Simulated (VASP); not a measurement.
# LaS (Fm-3m) in VASP: a series of runs, part 2 of 2

VASP 6.6.1.

## Step 4: Electric field gradients, PBE (volume scaled by 0.9405, PAW files)

INCAR reads:

```
SYSTEM = LaS
  PREC = Accurate
  ENCUT = 520
  EDIFF = 1E-8
  ISMEAR = -1
  SIGMA = 0.03
  LREAL = .False.
  LASPH = .True.
  NELM = 100
  ALGO = Normal
  ISIF = 2
  LWAVE = .False.
  LCHARG = .False.
  GGA = PE
  LEFG = .True.
  NBANDS = 16
```

KPOINTS reads:

```
Automatic mesh
0
Gamma
  9 9 9
  0 0 0
```

POSCAR reads:

```
LaS
1.0
    0.0000000000      2.8618782689      2.8618782689
    2.8618782689      0.0000000000      2.8618782689
    2.8618782689      2.8618782689      0.0000000000
La S
1 1
Direct
    0.0000000000      0.0000000000      0.0000000000
    0.5000000000      0.5000000000      0.5000000000
```

Potentials or basis: VASP PAW PBE potentials, release 64 (La, S).

Command:

```
> cat potpaw_PBE.64/La/POTCAR potpaw_PBE.64/S/POTCAR > POTCAR
> mpirun -np 1 vasp_std > vasp.out
```

OUTCAR:

```text
SYSTEM = LaS
   PREC = Accurate
   ENCUT = 520
   EDIFF = 1E-8
   ISMEAR = -1
   LREAL = .False.
   LASPH = .True.
   NELM = 100
   ISIF = 2
   GGA = PE

 ion  position               nearest neighbor table
   1  0.000  0.000  0.000-   2 2.86   2 2.86   2 2.86   2 2.86   2 2.86   2 2.86
   2  0.500  0.500  0.500-   1 2.86   1 2.86   1 2.86   1 2.86   1 2.86   1 2.86

  LATTYP: Found a face centered cubic cell.
 ALAT       =     5.7237565378

  Lattice vectors:

 A1 = (   0.0000000000,   2.8618782689,   2.8618782689)
 A2 = (   2.8618782689,   0.0000000000,   2.8618782689)
 A3 = (   2.8618782689,   2.8618782689,   0.0000000000)

Analysis of symmetry for initial positions (statically):
=====================================================================
 Subroutine PRICEL returns:
 Original cell was already a primitive cell.

 Routine SETGRP: Setting up the symmetry group for a
 face centered cubic supercell.

 Subroutine GETGRP returns: Found 48 space group operations
 (whereof 48 operations were pure point group operations)
 out of a pool of 48 trial point group operations.

The static configuration has the point symmetry O_h .

Analysis of symmetry for dynamics (positions and initial velocities):
=====================================================================
 Subroutine PRICEL returns:
 Original cell was already a primitive cell.

 Routine SETGRP: Setting up the symmetry group for a
 face centered cubic supercell.

 Subroutine GETGRP returns: Found 48 space group operations
 (whereof 48 operations were pure point group operations)
 out of a pool of 48 trial point group operations.

[... 161 lines left out ...]
      4      -6.7532      2.00000
      5      -4.4264      2.00000
      6       6.3179      2.00000
[... 433 lines left out ...]
      3      -7.0922      2.00000
      4      -7.0922      2.00000
      5      -4.2847      2.00000
      6       5.9006      2.00000
[... 8 lines left out ...]
     15      12.2530      0.00000
     16      12.2737      0.00000

 [... further k-points ...]

------------------------ aborting loop because EDIFF is reached ----------------------------------------

  FORCE on cell =-STRESS in cart. coord.  units (eV):
  Direction    XX          YY          ZZ          XY          YZ          ZX
  --------------------------------------------------------------------------------------
  -------------------------------------------------------------------------------------
  Total        2.2400063      2.2400063      2.2400063      0.0000000      0.0000000      0.0000000
  in kB       76.5554933     76.5554933     76.5554933      0.0000000      0.0000000      0.0000000
  external PRESSURE =      76.5554933 kB  Pullay stress =       0.0000000 kB

 VOLUME and BASIS-vectors are now :
 -----------------------------------------------------------------------------
  energy-cutoff  :      520.00
  volume of cell :       46.88
      direct lattice vectors                 reciprocal lattice vectors
     0.000000000  2.861878269  2.861878269    -0.174710436  0.174710436  0.174710436
     2.861878269  0.000000000  2.861878269     0.174710436 -0.174710436  0.174710436
     2.861878269  2.861878269  0.000000000     0.174710436  0.174710436 -0.174710436

 POSITION                                       TOTAL-FORCE (eV/Angst)
 -----------------------------------------------------------------------------------
      0.00000      0.00000      0.00000         0.000000     -0.000000      0.000000
      2.86188      2.86188      2.86188        -0.000000      0.000000     -0.000000
 -----------------------------------------------------------------------------------
    total drift:                               -0.000000      0.000000      0.000000

  FREE ENERGIE OF THE ION-ELECTRON SYSTEM (eV)
  ---------------------------------------------------
  free  energy   TOTEN  =       -13.2698333402 eV

  energy  without entropy=      -13.2668400041  energy(sigma->0) =      -13.26833667

 Electric field gradients (V/A^2)
---------------------------------------------------------------------
 ion       V_xx      V_yy      V_zz      V_xy      V_xz      V_yz
---------------------------------------------------------------------
   1       0.000    -0.000     0.000    -0.000    -0.000    -0.000
   2      -0.000    -0.000    -0.000    -0.000    -0.000    -0.000
---------------------------------------------------------------------

 Electric field gradients after diagonalization (V/A^2)
 (convention: |V_zz| > |V_xx| > |V_yy|)
----------------------------------------------------------------------
 ion       V_xx      V_yy      V_zz     asymmetry (V_yy - V_xx)/ V_zz
----------------------------------------------------------------------
   1       0.000     0.000    -0.000       0.000
   2       0.000     0.000    -0.001       0.000
----------------------------------------------------------------------

           NMR quadrupolar parameters

 Cq : quadrupolar parameter    Cq=e*Q*V_zz/h
 eta: asymmetry parameters     (V_yy - V_xx)/ V_zz
 Q  : nuclear electric quadrupole moment in mb (millibarn)
----------------------------------------------------------------------
 ion       Cq(MHz)       eta       Q (mb)
----------------------------------------------------------------------
   1      -0.000       0.000       1.000
   2      -0.000       0.000       1.000
----------------------------------------------------------------------
```

OSZICAR:

```text
N       E                     dE             d eps       ncg     rms          rms(c)
DAV:   1     0.132223116556E+03    0.13222E+03   -0.60545E+03  1168   0.143E+03
DAV:   2     0.308105965087E+01   -0.12914E+03   -0.11161E+03  1336   0.209E+02
DAV:   3    -0.125387864154E+02   -0.15620E+02   -0.15008E+02  1576   0.976E+01
DAV:   4    -0.134148663008E+02   -0.87608E+00   -0.87405E+00  1968   0.194E+01
DAV:   5    -0.134343312755E+02   -0.19465E-01   -0.19462E-01  1504   0.263E+00    0.557E+00
DAV:   6    -0.132691481374E+02    0.16518E+00   -0.47860E-01  1640   0.331E+00    0.389E+00
DAV:   7    -0.132644180399E+02    0.47301E-02   -0.13056E-01  1816   0.248E+00    0.172E+00
DAV:   8    -0.132701340345E+02   -0.57160E-02   -0.22283E-02  1976   0.130E+00    0.225E-01
DAV:   9    -0.132698451386E+02    0.28890E-03   -0.28062E-03  1864   0.605E-01    0.859E-02
DAV:  10    -0.132698326468E+02    0.12492E-04   -0.17952E-04  1624   0.110E-01    0.288E-02
DAV:  11    -0.132698335823E+02   -0.93549E-06   -0.50609E-05  1896   0.699E-02    0.177E-02
DAV:  12    -0.132698334888E+02    0.93485E-07   -0.27537E-06  1824   0.151E-02    0.455E-03
DAV:  13    -0.132698333348E+02    0.15401E-06   -0.39556E-07  1952   0.427E-03    0.177E-03
DAV:  14    -0.132698333402E+02   -0.54201E-08   -0.16397E-08  1192   0.118E-03
   1 F= -.13269833E+02 E0= -.13268337E+02  d E =-.299334E-02
```

It took 15 s on 1 thread of Intel Xeon 6975P-C (Granite Rapids), shared host; peak memory 0.19 GiB.

Results:

```yaml
Free_energy: -13.2698 eV
Pressure: 7.7 GPa
Band_gap_on_the_k_mesh: none (metal or under the smearing width)
```

Levels at points of the mesh, in eV from the Fermi level:
| k point | band 6 | band 7 | band 8 | band 9 | band 10 | band 11 |
| --- | --- | --- | --- | --- | --- | --- |
| (0.00, 0.00, 0.00) | -3.26 | -3.26 | -3.26 | 0.20 | 0.20 | 0.20 |

Electric field gradients, principal values (V/Å²):
```csv
atom,Vxx,Vyy,Vzz
1 La,0.000,0.000,0.000
2 S,0.000,0.000,-0.001
```

Spin-orbit coupling is left out, which matters for the levels of La.

## Step 5: Overview

| task | cell | k mesh for the DOS | occupations for the DOS | gap on the mesh (eV) | pressure (GPa) |
| --- | --- | --- | --- | --- | --- |
| electric field gradients | z stretched by +1 % at fixed volume, PAW files | - | - | none | 1.6 |
| density of states | as given | 14 × 14 × 14 | tetrahedron | - | - |
| electric field gradients | volume scaled by 0.9405, PAW files | - | - | none | 7.7 |

Alike in all rows: level PBE; potentials or basis VASP PAW PBE potentials, release 64 (La, S); no spin polarisation; k mesh 9 × 9 × 9; cutoff (eV) 520; smearing fermi-dirac 0.03 eV.

Caveats: tetrahedron occupations give inexact forces and stress in metals (some runs).

Total energies depend on the potentials used, so only differences within one code and one set of settings carry meaning.
